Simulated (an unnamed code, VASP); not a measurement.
**Cross-check of HfSiO4 (Hafnon) between VASP and the unnamed code**

One calculation is typed for both programs; each brings its own data sets. How far apart do they land? The structure shown comes from an earlier run, which isn't shown and may have moved the atoms alone.

Main program and level: unnamed code; plane waves, with VASP 6.6.1 beside it; PBEsol.

### Step 1. The starting structure

The structure is tetragonal, space group I4_1/amd (No. 141). Conventional cell: a = 6.582 Å, b = 6.582 Å, c = 5.966 Å, α = 90.00°, β = 90.00°, γ = 90.00°. Hf has 8 O at 2.11 to 2.25 Å nearest. Si has 4 O at 1.63 Å nearest. Nearest to O lie 1 Si at 1.63 Å and 2 Hf at 2.11 to 2.25 Å. Farther neighbours and most contacts between anions are not listed.

### Step 2. The unnamed code: elastic constants, PBEsol

The unnamed code runs on its default PAW (the set named soft_2) files.

Elastic constants are differences of stresses under small strains, so they test the stress and the mesh.

input.yaml

```yaml
crystal:
  lattice:
    - [-3.2910300693, 3.2910300693, 2.9830478107]
    - [3.2910300693, -3.2910300693, 2.9830478107]
    - [3.2910300693, 3.2910300693, -2.9830478107]
  atoms:
    - { symbol: Hf, position: [0.75, 0.25, 0.5] }
    - { symbol: Hf, position: [0.0, 0.0, 0.0] }
    - { symbol: Si, position: [0.25, 0.75, 0.5] }
    - { symbol: Si, position: [0.5, 0.5, 0.0] }
    - { symbol: O, position: [0.1333331475, 0.3181256506, 0.8152074969] }
    - { symbol: O, position: [0.0681256506, 0.7529181537, 0.6847925031] }
    - { symbol: O, position: [0.5029181537, 0.3181256506, 0.1847925031] }
    - { symbol: O, position: [0.0681256506, 0.3833331475, 0.3152074969] }
    - { symbol: O, position: [0.6166668525, 0.9318743494, 0.6847925031] }
    - { symbol: O, position: [0.6818743494, 0.8666668525, 0.1847925031] }
    - { symbol: O, position: [0.2470818463, 0.9318743494, 0.3152074969] }
    - { symbol: O, position: [0.6818743494, 0.4970818463, 0.8152074969] }
kpoints:
  mp_grid: { grid: [4, 4, 4] }
hamiltonian:
  xc: pbesol
scf:
  occupations: { method: gaussian, width: 0.02 }
output:
  forces: true
  stress: true
  eigenvalues: true
elastic:
  mode: relaxed_ion
  stencil: two_point
```

Started as:

```sh
$ dft run input.yaml --threads 8 --pin off --max-ram 16384MiB --backend cpu --events-out ev --progress --plain --runs-dir out
```

Numbers of over 12 decimals in the logs are rounded to 6 here.

The program printed:

```text
Engine: dft, x86_64-unknown-linux-gnu
Pseudopotentials: kind: paw
Pseudopotential: Hf, paw, valence charge 26, recommended cutoff 420 eV (normal), Hf.paw
Pseudopotential: Si, paw, valence charge 4, recommended cutoff 420 eV (normal), Si.paw
Pseudopotential: O, paw, valence charge 6, recommended cutoff 420 eV (normal), O.paw
Functional definition: PBEsol
  exchange = pbesol_x
  correlation = pbesol_c
Crystal: 12 atoms, lattice volume = 129.236 Å³
Basis set: ecut = 420 eV, 2529 PW (Γ), exchange–correlation on 80×80×80 points (8 copies of the dense FFT grid, shifted against one another)
Bands: 66, of which v1, the nominal top of the filled ones, is band 54 counted from 1 (53 counted from 0)
Symmetry: 16 space group operations
Space group: I41/amd (ITA 141), of the structure as read, at distance tolerance 5.1e-5 Å
k-points: 13 of 64
Non-local potential: Hf, projectors of the file, l = 0: 3, l = 1: 2, l = 2: 2, l = 3: 3
Non-local potential: Si, projectors of the file, l = 0: 2, l = 1: 2, l = 2: 2
Non-local potential: O, projectors of the file, l = 0: 2, l = 1: 2, l = 2: 1
PAW form: soft (Blöchl's): semilocal exchange-correlation on the pseudo side does not see the compensation charge
PAW frozen core: Hf, regenerated for the run's functional, and the local potential with it (the file was generated under x = pbe(κ = 0.804, μ = 0.219515), c = pbe(β = 0.066725))
PAW frozen core: Si, regenerated for the run's functional, and the local potential with it (the file was generated under x = pbe(κ = 0.804, μ = 0.219515), c = pbe(β = 0.066725))
PAW frozen core: O, regenerated for the run's functional, and the local potential with it (the file was generated under x = pbe(κ = 0.804, μ = 0.219515), c = pbe(β = 0.066725))
PAW one-centre angular grid: Hf, 590 points (default); XC on 64 Gauss nodes
PAW one-centre angular grid: Si, 110 points (default); XC on 64 Gauss nodes
PAW one-centre angular grid: O, 110 points (default); XC on 64 Gauss nodes
Initial density: superposition of atomic densities (neutral atoms: chi_scale 0, normalization atom), corrected by the library's trained network
Initial wavefunctions: pseudopotential atomic-orbital guess
Functional: x = pbesol(κ = 0.804, μ = 0.123457), c = pbesol(β = 0.046)
SCF iter   1: F=—  HF=-36944.340312 eV  |F-HF|=—  |Δ(HF+E_count)|=         —  Δρ=1.68e-2  dr2=3.03e-1  ethr=1.77e-3  ⟨swp⟩=6.3  Hψ=3425  notcnv=0  defer=4
preconditioner: auto → Resta (q_TF=auto, 2.648 Å⁻¹)  ε∞=4.6  [insulator: Δε(μ)=5.138 eV  Ē_g=17.492 eV  σ=0.020 eV  W_gap=1.00  n_scr=42 (ndim 8)  ℏωp=33.3 eV  f_vac=0.044  D(μ)=0.00/eV (n_scr^D=0)  ε∞_Penn≈4.6]
SCF iter   2: F=—  HF=-36944.258613 eV  |F-HF|=—  |Δ(HF+E_count)|=   8.17e-2  Δρ=2.39e-3  dr2=3.01e-3  ethr=2.80e-4  ⟨swp⟩=2.0  Hψ=1412  notcnv=0  defer=62
SCF iter   3: F=—  HF=-36944.258814 eV  |F-HF|=—  |Δ(HF+E_count)|=   2.01e-4  Δρ=1.26e-3  dr2=1.16e-3  ethr=2.79e-6  ⟨swp⟩=2.6  Hψ=1614  notcnv=0  defer=62
SCF iter   4: F=—  HF=-36944.259197 eV  |F-HF|=—  |Δ(HF+E_count)|=   3.84e-4  Δρ=5.30e-4  dr2=2.28e-4  ethr=1.07e-6  ⟨swp⟩=2.2  Hψ=1330  notcnv=0  defer=62
SCF iter   5: F=—  HF=-36944.259095 eV  |F-HF|=—  |Δ(HF+E_count)|=   1.03e-4  Δρ=1.20e-4  dr2=1.33e-5  ethr=2.11e-7  ⟨swp⟩=2.2  Hψ=1258  notcnv=0  defer=62
SCF iter   6: F=—  HF=-36944.259129 eV  |F-HF|=—  |Δ(HF+E_count)|=   3.46e-5  Δρ=2.26e-5  dr2=6.60e-7  ethr=1.23e-8  ⟨swp⟩=2.0  Hψ=1454  notcnv=0  defer=62
SCF iter   7: F=—  HF=-36944.259132 eV  |F-HF|=—  |Δ(HF+E_count)|=   2.57e-6  Δρ=4.49e-6  dr2=2.70e-8  ethr=6.11e-10  ⟨swp⟩=2.0  Hψ=1498  notcnv=0  defer=62
SCF iter   8: F=—  HF=-36944.259132 eV  |F-HF|=—  |Δ(HF+E_count)|=   1.27e-8  Δρ=1.07e-6  dr2=1.71e-9  ethr=2.50e-11  ⟨swp⟩=2.0  Hψ=1492  notcnv=0  defer=62
SCF iter   9: F=—  HF=-36944.259132 eV  |F-HF|=—  |Δ(HF+E_count)|=  5.09e-10  Δρ=2.85e-7  dr2=1.61e-10  ethr=1.59e-12  ⟨swp⟩=2.0  Hψ=1471  notcnv=0  defer=62
SCF iter  10: F=—  HF=-36944.259132 eV  |F-HF|=—  |Δ(HF+E_count)|=  4.37e-11  Δρ=6.26e-8  dr2=4.26e-12  ethr=1.49e-13 (applied; sched 1.00e-12)  ⟨swp⟩=2.0  Hψ=1496  notcnv=0  defer=62
[...]
SCF 1 converged in 12 iterations: F = -36944.259132 eV  dr2 = 8.01e-15
  greatest PAW one-centre occupation: 0.999 electrons in one spin orbital (limit 2), on the Hf atom at site 1 (counted from 0), in its partial waves of l = 3
Crystal: 12 atoms, lattice volume = 128.978 Å³
Basis set: ecut = 420 eV, 2521 PW (Γ), exchange–correlation on 80×80×80 points (8 copies of the dense FFT grid, shifted against one another)
[...]
relax step   2: F+E_penalty+E_count = -36944.25900504 eV  Δ(F+E_penalty+E_count) = -1.917e-6 eV  max|allowed force component| = 3.391e-5 eV/Å  Δτ_max = 0.0004 Å  (8 SCF iters, accepted)
iter 1 solved again at ethr=1.00e-12 eV; its pass at ethr=3.10e-3 eV (dr2=2.19e-10 eV) is discarded
SCF iter   1: F=—  HF=-36944.258983 eV  |F-HF|=—  |Δ(HF+E_count)|=         —  Δρ=9.83e-7  dr2=3.85e-10  ethr=1.00e-12  ⟨swp⟩=2.2  Hψ=4286  notcnv=0
SCF iter   2: F=—  HF=-36944.259005 eV  |F-HF|=—  |Δ(HF+E_count)|=   2.17e-5  Δρ=4.68e-7  dr2=9.75e-11  ethr=3.56e-13 (applied; sched 1.00e-12)  ⟨swp⟩=3.0  Hψ=2935  notcnv=0
[...]
SCF iter   7: F=—  HF=-36944.259005 eV  |F-HF|=—  |Δ(HF+E_count)|=    0.00e0  Δρ=6.81e-8  dr2=1.80e-12  ethr=4.93e-15 (applied; sched 1.00e-12)  ⟨swp⟩=1.0  Hψ=1188  notcnv=0
SCF iter   8: F=—  HF=-36944.259005 eV  |F-HF|=—  |Δ(HF+E_count)|=  2.18e-11  Δρ=4.43e-8  dr2=7.79e-13  ethr=1.67e-15 (applied; sched 1.00e-12)  ⟨swp⟩=1.0  Hψ=1188  notcnv=0
SCF iter   9: F=-36944.259005 eV  HF=-36944.259005 eV  |F-HF|=7.28e-12  |Δ(HF+E_count)|=  1.46e-11  Δρ=8.29e-9  dr2=2.87e-14  ethr=1.00e-12  ⟨swp⟩=3.0  Hψ=4479  notcnv=0
SCF 50 converged in 9 iterations: F = -36944.259005 eV  dr2 = 2.87e-14
SCF converged after 12 iterations
Free energy (F): -36944.259132 eV
Harris-Foulkes:  -36944.259132 eV  (|F-HF|=2.91e-11)
Internal energy: -36944.259132 eV  (E = F + TS)
E sigma→0 (E₀):  -36944.259132 eV
Fermi energy:    12.589874 eV
--- Per-component energies (eV) ---
  E_band       = -219.682416
  E_kinetic    = 2342.904551
  E_local      = -16000.810483  (includes V_loc(G=0)·N_el)
  E_nonlocal   = -2038.722356
  E_hartree    = 7151.844987
  E_xc         = -1290.720102
  E_vxc        = -1377.931888  (∫ρ·V_xc dr)
  E_paw        = -15833.217355  (= ΣΔE_a)
  E_vpaw       = 2551.167826  (= ΣTr[D̂ρ^β])
  E_aug_tail   = 0.019960  (compensation charges beyond the density's cutoff)
  E_ewald      = -11278.405941
  E_core_change = 2.847608  (= ΣΔE_core)
  E_smearing   = -0.000000  (= −TS)
  E_closure    = 0.000000  (closes the sum)
  Σ components = -36944.259132   (vs F -36944.259132, Δ=0.00e0)
--- Forces (eV/Å), atoms counted from 1 ---
  atom   1  Hf     0.00000000    -0.00000000     0.00000000
  atom   2  Hf     0.00000000    -0.00000000     0.00000000
  atom   3  Si    -0.00000000     0.00000000     0.00000000
  atom   4  Si     0.00000000    -0.00000000     0.00000000
  atom   5  O      0.00000000    -0.00002278    -0.00003727
  atom   6  O      0.00002278     0.00000000    -0.00003727
  atom   7  O      0.00000000     0.00002278    -0.00003727
  atom   8  O     -0.00002278    -0.00000000    -0.00003727
  atom   9  O      0.00000000     0.00002278     0.00003727
  atom  10  O      0.00002278     0.00000000     0.00003727
  atom  11  O      0.00000000    -0.00002278     0.00003727
  atom  12  O     -0.00002278    -0.00000000     0.00003727
  max |Σ_I F_I| component: 1.30e-17 eV/Å
--- Stress (GPa, compression-positive) ---
        0.002420       0.000000       0.000000
        0.000000       0.002420      -0.000000
        0.000000      -0.000000       0.000079
  P = ⅓ Tr σ = 0.0016 GPa (0.016 kbar)
--- Band table (eV; the first three rows and the last of 13) ---
  k-point 0: bands = [... 50 lower, 9.3447, 9.3447, 9.3566, 9.8964, 15.6754, 15.9093, 15.9983, 16.1287, ... 8 higher]
  k-point 1: bands = [... 50 lower, 9.0728, 9.1974, 9.3346, 9.6492, 15.4730, 15.5466, 16.0303, 16.1172, ... 8 higher]
  k-point 2: bands = [... 50 lower, 8.9888, 8.9888, 9.3033, 9.3033, 15.2834, 15.2834, 16.4227, 16.4227, ... 8 higher]
  k-point 12: bands = [... 50 lower, 8.8195, 8.8195, 9.0335, 9.0335, 16.1729, 16.1729, 16.4604, 16.4604, ... 8 higher]
--- Elastic constants: 4 strain directions × 2 members + reference (group order 16) ---
  dense FFT box of the reference and of every strained cell: 40×40×40
  strains applied: 11, 33, 23, 12; error gains: componentwise 1.00 (the most a stress slope's error grows in a printed constant), spectral 1.41 (1 for all six strains in a standard setting)
  C = ∂σ_k/∂η_j (tension-positive GPa; Voigt order 11 22 33 23 13 12):
       428.323     69.446    151.115      0.000      0.000      0.000
        69.446    428.323    151.115     -0.000      0.000      0.000
       151.006    151.006    484.035      0.000      0.000      0.000
         0.000      0.000      0.000    109.450      0.000      0.000
         0.000      0.000      0.000      0.000    109.450      0.000
         0.000      0.000     -0.000      0.000      0.000     49.764
  reference stress σ⁰ (GPa):     -0.002     -0.002     -0.000      0.000     -0.000     -0.000
  C* (energy form; C + prestress term) asymmetry max|C*_kj − C*_jk| = 1.072e-1 GPa — a small one proves nothing (zero by symmetry where the batch's group is 432, −43m or m−3m); a large one is finite-difference/SCF noise where every solve meets its electron count
  moduli (Voigt/Reuss/Hill, GPa): K = 231.53/226.67/229.10   G = 118.34/97.93/108.14   E = 280.31   ν = 0.296
  mechanically stable: yes (min eigenvalue of sym C = 49.76 GPa)
  strain η (Voigt 11):  stress-route row diagonal C_11 = 428.32 GPa, energy-path curvature d²(F+E_count+ΔE)/dδ²/Ω₀ = 425.74 GPa
         δ    σ_11 (GPa)             F (eV)   n_scf  n_hpsi   n_pw
    -2.000e-3      -0.8667      -36944.2586297      10   19964   2534   relax 7 steps, max|allowed force component| 9.20e-6 eV/Å
     2.000e-3       0.8466      -36944.2582078       9   19285   2537   relax 6 steps, max|allowed force component| 1.71e-5 eV/Å
  strain η (Voigt 33):  stress-route row diagonal C_33 = 484.04 GPa, energy-path curvature d²(F+E_count+ΔE)/dδ²/Ω₀ = 482.63 GPa
         δ    σ_33 (GPa)             F (eV)   n_scf  n_hpsi   n_pw
    -2.000e-3      -0.9751      -36944.2587197      10   14521   2534   relax 5 steps, max|allowed force component| 9.01e-8 eV/Å
     2.000e-3       0.9611      -36944.2585362      10   14143   2539   relax 3 steps, max|allowed force component| 4.77e-7 eV/Å
  strain η (Voigt 23):  stress-route row diagonal C_44 = 109.45 GPa, energy-path curvature d²(F+E_count+ΔE)/dδ²/Ω₀ = 108.76 GPa
         δ    σ_23 (GPa)             F (eV)   n_scf  n_hpsi   n_pw
    -2.000e-3      -0.2189      -36944.2591420       9   25637   2534   relax 8 steps, max|allowed force component| 1.03e-5 eV/Å
     2.000e-3       0.2189      -36944.2591420      10   25984   2534   relax 7 steps, max|allowed force component| 1.59e-5 eV/Å
  strain η (Voigt 12):  stress-route row diagonal C_66 = 49.76 GPa, energy-path curvature d²(F+E_count+ΔE)/dδ²/Ω₀ = 48.79 GPa
         δ    σ_12 (GPa)             F (eV)   n_scf  n_hpsi   n_pw
    -2.000e-3      -0.0995      -36944.2590050       9   19205   2534   relax 3 steps, max|allowed force component| 2.85e-5 eV/Å
     2.000e-3       0.0995      -36944.2590050       9   19268   2534   relax 2 steps, max|allowed force component| 3.39e-5 eV/Å
```

Wall time 68 s (8 threads of AMD EPYC 7B13 (Zen 3), shared host); peak memory 0.9 GiB.

[end of part 1 of 3]

[Lines on the potential files, build, host, timing and source positions are cut from VASP's logs without a mark.]

[Logs are printed without paths, hosts, clocks, repeated set-up lines and the standing remarks that a program may print on its own settings, such as how far it seeks lower states.]

[Hosts, paths, dates, database ids (printed as entryN), source tags and the programs' standing remarks are cut or masked in the printed files.]

[VASP runs that did not converge can be left out without a line of their own.]
